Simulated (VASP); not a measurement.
# MnSnF6 (R-3) in VASP: single point with LDA+U

Aim: the single point of MnSnF6 with LDA+U.

Everything below comes from runs of VASP 6.6.1. Logs are shortened: lines on timing, memory, paths and dates and some standing lists are left out, and cuts for length are marked.

## 1. The structure

Symmetry: R-3, No. 148, trigonal system. The conventional cell has a = 5.410 Å, b = 5.410 Å, c = 14.136 Å, α = 90.00°, β = 90.00°, γ = 120.00°. Mn (site symmetry -3) has 6 F at 2.44 Å as nearest neighbours. Sn (site symmetry -3) has 6 F at 2.05 Å as nearest neighbours. F (site symmetry 1) is surrounded by 1 Sn at 2.05 Å.

## 2. Single point, LDA+U, collinear spin, twin_end start

INCAR

```
SYSTEM = MnSnF6
ALGO     = Normal         ! electronic algorithm
EDIFF    = 1E-7           ! SCF threshold, eV
ENCUT    = 520            ! plane-wave cutoff, eV
ISIF     = 2              ! what is computed and relaxed
ISMEAR   = -1             ! smearing method
ISPIN    = 2              ! spin polarisation
KPAR     = 4            
LASPH    = .True.         ! aspherical terms in the spheres
LCHARG   = .False.        ! write CHGCAR
LDAU     = .True.         ! DFT+U
LDAUJ    = 0 0 0        
LDAUL    = 2 -1 -1        ! shell
LDAUPRINT= 1            
LDAUTYPE = 2            
LDAUU    = 4 0 0          ! U, eV
LMAXMIX  = 4              ! l up to which the mixer works
LORBIT   = 11             ! projections on sites
LREAL    = .False.        ! projectors in reciprocal space
LWAVE    = .False.        ! write WAVECAR
MAGMOM   = 4.99 0 0.01 0.01 0.01 0.01 0.01 0.01 ! initial moments
NBANDS   = 48             ! bands
NELM     = 150            ! most SCF steps
PREC     = Accurate       ! precision mode
SIGMA    = 0.1            ! smearing width, eV
```

KPOINTS

```
k-points
0
Gamma
  8 8 8
  0 0 0
```

POSCAR

```
MnSnF6
1.0
    2.7050000000      1.5617324782      4.7120000000
   -2.7050000000      1.5617324782      4.7120000000
    0.0000000000     -3.1234649563      4.7120000000
Mn Sn F
1 1 6
Direct
    0.5000000000      0.5000000000      0.5000000000
    0.0000000000      0.0000000000      0.0000000000
    0.4210000000      0.8090000000      0.0190000000
    0.0190000000      0.4210000000      0.8090000000
    0.8090000000      0.0190000000      0.4210000000
    0.5790000000      0.1910000000      0.9810000000
    0.9810000000      0.5790000000      0.1910000000
    0.1910000000      0.9810000000      0.5790000000
```

Potentials or basis: VASP PAW LDA potentials, release 64 (Mn_pv, Sn_d, F).

Launch:

```
$ cat potpaw_LDA.64/Mn_pv/POTCAR potpaw_LDA.64/Sn_d/POTCAR potpaw_LDA.64/F/POTCAR > POTCAR
$ mpirun -np 4 vasp_std > vasp.out
```

OUTCAR:

```text
SYSTEM = MnSnF6
   EDIFF = 1E-7
   ENCUT = 520
   ISIF = 2
   ISMEAR = -1
   ISPIN = 2
   LASPH = .True.
   LORBIT = 11
   LREAL = .False.
   NELM = 150
   PREC = Accurate

 ion  position               nearest neighbor table
   1  0.500  0.500  0.500-   5 2.44   8 2.44   6 2.44   3 2.44   7 2.44   4 2.44
   2  0.000  0.000  0.000-   5 2.05   8 2.05   6 2.05   3 2.05   7 2.05   4 2.05
   3  0.421  0.809  0.019-   2 2.05   1 2.44
   4  0.019  0.421  0.809-   2 2.05   1 2.44
   5  0.809  0.019  0.421-   2 2.05   1 2.44
   6  0.579  0.191  0.981-   2 2.05   1 2.44
   7  0.981  0.579  0.191-   2 2.05   1 2.44
   8  0.191  0.981  0.579-   2 2.05   1 2.44

  LATTYP: Found a trigonal (rhomboedric) cell.
 ALAT       =     5.6532271610
 COS(alpha) =     0.5420989274

  Lattice vectors:

 A1 = (   2.7050000000,   1.5617324782,   4.7120000000)
 A2 = (  -2.7050000000,   1.5617324782,   4.7120000000)
 A3 = (   0.0000000000,  -3.1234649563,   4.7120000000)

Analysis of symmetry for initial positions (statically):
=====================================================================
 Subroutine PRICEL returns:
 Original cell was already a primitive cell.

 Routine SETGRP: Setting up the symmetry group for a
 trigonal (rhombohedral) supercell.

 Subroutine GETGRP returns: Found  6 space group operations
 (whereof  6 operations were pure point group operations)
 out of a pool of 12 trial point group operations.

The static configuration has the point symmetry S_6 .

Analysis of symmetry for dynamics (positions and initial velocities):
=====================================================================
 Subroutine PRICEL returns:
 Original cell was already a primitive cell.

 Routine SETGRP: Setting up the symmetry group for a
 trigonal (rhombohedral) supercell.

 Subroutine GETGRP returns: Found  6 space group operations
 (whereof  6 operations were pure point group operations)
 out of a pool of 12 trial point group operations.

The dynamic configuration has the point symmetry S_6 .

[... 194 lines left out ...]
  o =  0.9471  v =  0.6109 -0.5485  0.0000  0.3975  0.4099  0.0000  0.0000  0.0000  0.0000  0.0000      0.0000  0.0000  0.0000  0.0000  0.0000  0.0000  0.0000  0.0000  0.0000  0.0000
  o =  0.9612  v =  0.3846  0.3955  0.0000 -0.6203  0.5576  0.0000  0.0000  0.0000  0.0000  0.0000      0.0000  0.0000  0.0000  0.0000  0.0000  0.0000  0.0000  0.0000  0.0000  0.0000
  o =  0.9612  v = -0.5576 -0.6203  0.0000 -0.3955  0.3846  0.0000  0.0000  0.0000  0.0000  0.0000      0.0000  0.0000  0.0000  0.0000  0.0000  0.0000  0.0000  0.0000  0.0000  0.0000

 number of electron      68.9999987 magnetization       5.0000073

 Free energy of the ion-electron system (eV)
  ---------------------------------------------------
  ext. energy  EPLUGINS =         0.00000000
  ---------------------------------------------------
  free energy    TOTEN  =       -43.96053073 eV

  energy without entropy =      -43.96053068  energy(sigma->0) =      -43.96053070

 E-fermi :   0.3217     XC(G=0):  -9.8499

 val. band max:       -1.4751343570   @ k =   0.5000   0.5000   0.0000
 cond. band min:       1.5836126578   @ k =   0.0000   0.0000   0.0000
 fundamental gap:      3.0587470148
 Fermi energy:         0.3217376756

 spin component 1

 k-point     1 :       0.0000    0.0000    0.0000
  band No.  band energies     occupation
      1     -49.3747      1.00000
      2     -49.3017      1.00000
      3     -49.3017      1.00000
      4     -21.9915      1.00000
      5     -21.9915      1.00000
      6     -21.6830      1.00000
[... 2345 lines left out ...]
     45      11.2031      0.00000
     46      12.8144      0.00000

 [... further k-points ...]

 [bands above 46 left out]

------------------------ aborting loop because EDIFF is reached ----------------------------------------

  FORCE on cell =-STRESS in cart. coord.  units (eV):
  Direction    XX          YY          ZZ          XY          YZ          ZX
  --------------------------------------------------------------------------------------
  -------------------------------------------------------------------------------------
  Total      -12.4036962    -12.4036962     -8.2183476     -0.0000000     -0.0000000      0.0000000
  in kB     -166.3915469   -166.3915469   -110.2464584     -0.0000002     -0.0000000      0.0000000
  external PRESSURE =    -147.6765174 kB  Pullay stress =       0.0000000 kB

 VOLUME and BASIS-vectors are now :
 -----------------------------------------------------------------------------
  energy-cutoff  :      520.00
  volume of cell :      119.43
      direct lattice vectors                 reciprocal lattice vectors
     2.705000000  1.561732478  4.712000000     0.184842884  0.106719089  0.070741370
    -2.705000000  1.561732478  4.712000000    -0.184842884  0.106719089  0.070741370
     0.000000000 -3.123464956  4.712000000     0.000000000 -0.213438177  0.070741370

 POSITION                                       TOTAL-FORCE (eV/Angst)
 -----------------------------------------------------------------------------------
      0.00000      0.00000      7.06800         0.000000     -0.000000     -0.000000
      0.00000      0.00000      0.00000         0.000000     -0.000000     -0.000000
     -1.04954      1.86159      5.88529        -0.498704     -1.228486     -0.355402
     -1.08741     -1.83972      5.88529         1.313252      0.182353     -0.355402
      2.13695     -0.02186      5.88529        -0.814549      1.046133     -0.355402
      1.04954     -1.86159      8.25071         0.498704      1.228486      0.355402
      1.08741      1.83972      8.25071        -1.313252     -0.182353      0.355402
     -2.13695      0.02186      8.25071         0.814549     -1.046133      0.355402
 -----------------------------------------------------------------------------------
    total drift:                                0.000000     -0.000000      0.000000

  FREE ENERGIE OF THE ION-ELECTRON SYSTEM (eV)
  ---------------------------------------------------
  free  energy   TOTEN  =       -43.9605307329 eV

  energy  without entropy=      -43.9605306766  energy(sigma->0) =      -43.96053070

 total charge

# of ion       s       p       d       tot
------------------------------------------
    1        0.110   6.053   4.826  10.988
    2        0.853   0.933  10.316  12.102
    3        1.733   4.287   0.000   6.020
    4        1.733   4.287   0.000   6.020
    5        1.733   4.287   0.000   6.020
    6        1.733   4.287   0.000   6.020
    7        1.733   4.287   0.000   6.020
    8        1.733   4.287   0.000   6.020
--------------------------------------------------
tot         11.361  32.706  15.141  59.209

 magnetization (x)

# of ion       s       p       d       tot
------------------------------------------
    1        0.019   0.008   4.679   4.706
    2        0.002   0.002   0.000   0.004
    3        0.001   0.006   0.000   0.007
    4        0.001   0.006   0.000   0.007
    5        0.001   0.006   0.000   0.007
    6        0.001   0.006   0.000   0.007
    7        0.001   0.006   0.000   0.007
    8        0.001   0.006   0.000   0.007
--------------------------------------------------
tot          0.025   0.046   4.679   4.750
```

OSZICAR:

```text
N       E                     dE             d eps       ncg     rms          rms(c)
DAV:   1     0.893172361312E+03    0.89317E+03   -0.35127E+04 18936   0.176E+03
DAV:   2     0.792903499842E+02   -0.81388E+03   -0.74982E+03 18664   0.560E+02
DAV:   3    -0.434385150327E+02   -0.12273E+03   -0.12075E+03 19552   0.193E+02
DAV:   4    -0.486519867826E+02   -0.52135E+01   -0.51960E+01 19752   0.440E+01
DAV:   5    -0.487768646896E+02   -0.12488E+00   -0.12486E+00 19584   0.706E+00    0.150E+01
DAV:   6    -0.440746632211E+02    0.47022E+01   -0.24148E+01 23608   0.370E+01    0.135E+01
DAV:   7    -0.441145062381E+02   -0.39843E-01   -0.16722E+00 18368   0.937E+00    0.706E+00
DAV:   8    -0.440279809261E+02    0.86525E-01   -0.24494E-01 20760   0.314E+00    0.382E+00
DAV:   9    -0.439599051853E+02    0.68076E-01   -0.10879E-01 21200   0.333E+00    0.604E-01
DAV:  10    -0.439601917321E+02   -0.28655E-03   -0.17298E-02 21336   0.120E+00    0.276E-01
DAV:  11    -0.439603601357E+02   -0.16840E-03   -0.39609E-03 23080   0.498E-01    0.120E-01
DAV:  12    -0.439604898248E+02   -0.12969E-03   -0.68112E-04 20712   0.218E-01    0.648E-02
DAV:  13    -0.439605222748E+02   -0.32450E-04   -0.12297E-04 20992   0.704E-02    0.371E-02
DAV:  14    -0.439605290595E+02   -0.67847E-05   -0.36315E-06 21880   0.304E-02    0.144E-02
DAV:  15    -0.439605304187E+02   -0.13591E-05   -0.41721E-06 21776   0.175E-02    0.612E-03
DAV:  16    -0.439605307246E+02   -0.30598E-06   -0.85100E-07 21808   0.738E-03    0.313E-03
DAV:  17    -0.439605307329E+02   -0.82846E-08   -0.45110E-08 11240   0.239E-03
   1 F= -.43960531E+02 E0= -.43960531E+02  d E =-.563408E-07  mag=     5.0000
```

stdout:

```text
POSCAR found type information on POSCAR MnSnF
 POSCAR found :  3 types and       8 ions
 scaLAPACK will be used
 LDA part: xc-table for (Slater(with rela. corr.)+CA(PZ))
 , standard interpolation
 POSCAR, INCAR and KPOINTS ok, starting setup
 FFT: planning ... GRIDC
 FFT: planning ... GRID_SOFT
 FFT: planning ... GRID
 WAVECAR not read
 entering main loop
```

Run time: 10 min. Hardware: 4 MPI ranks of AMD EPYC 7R43 (Zen 3), shared host; peak memory 0.74 GiB.

What came out:

| Quantity | Value |
| --- | --- |
| Free energy | -43.9605 eV |
| Pressure | -14.8 GPa |
| Largest force | 1.373 eV/Å |
| Band gap on the k mesh | 3.06 eV, indirect (least direct gap 3.17 eV) |
| Net moment | 5.00 μB per cell |
| Site moments | Mn +4.71; Sn +0.00; F +0.01 μB |
| Valence electrons inside the program's atomic spheres | Mn 10.99; Sn 12.10; F 6.02 |

Forces on the atoms (eV/Å):
```
Mn   0.000  0.000  0.000
Sn   0.000  0.000  0.000
F   -0.499 -1.228 -0.355
F    1.313  0.182 -0.355
F   -0.815  1.046 -0.355
F    0.499  1.228  0.355
F   -1.313 -0.182  0.355
F    0.815 -1.046  0.355
```

Eigenvalues of the final occupation matrices:
| site | spin | trace | eigenvalues |
| --- | --- | --- | --- |
| site 1 d | 1 | 4.76 | 0.95 0.95 0.95 0.96 0.96 |
| site 1 d | 2 | 0.08 | 0.01 0.01 0.01 0.03 0.03 |

Caveat: spin-orbit coupling is left out, which moves the levels of the heavy elements; a cell with one magnetic atom can't hold antiferromagnetic order, which such compounds often take; forces of over 1 eV/Å show positions far from the minimum, so gaps and moduli don't describe the material at rest.
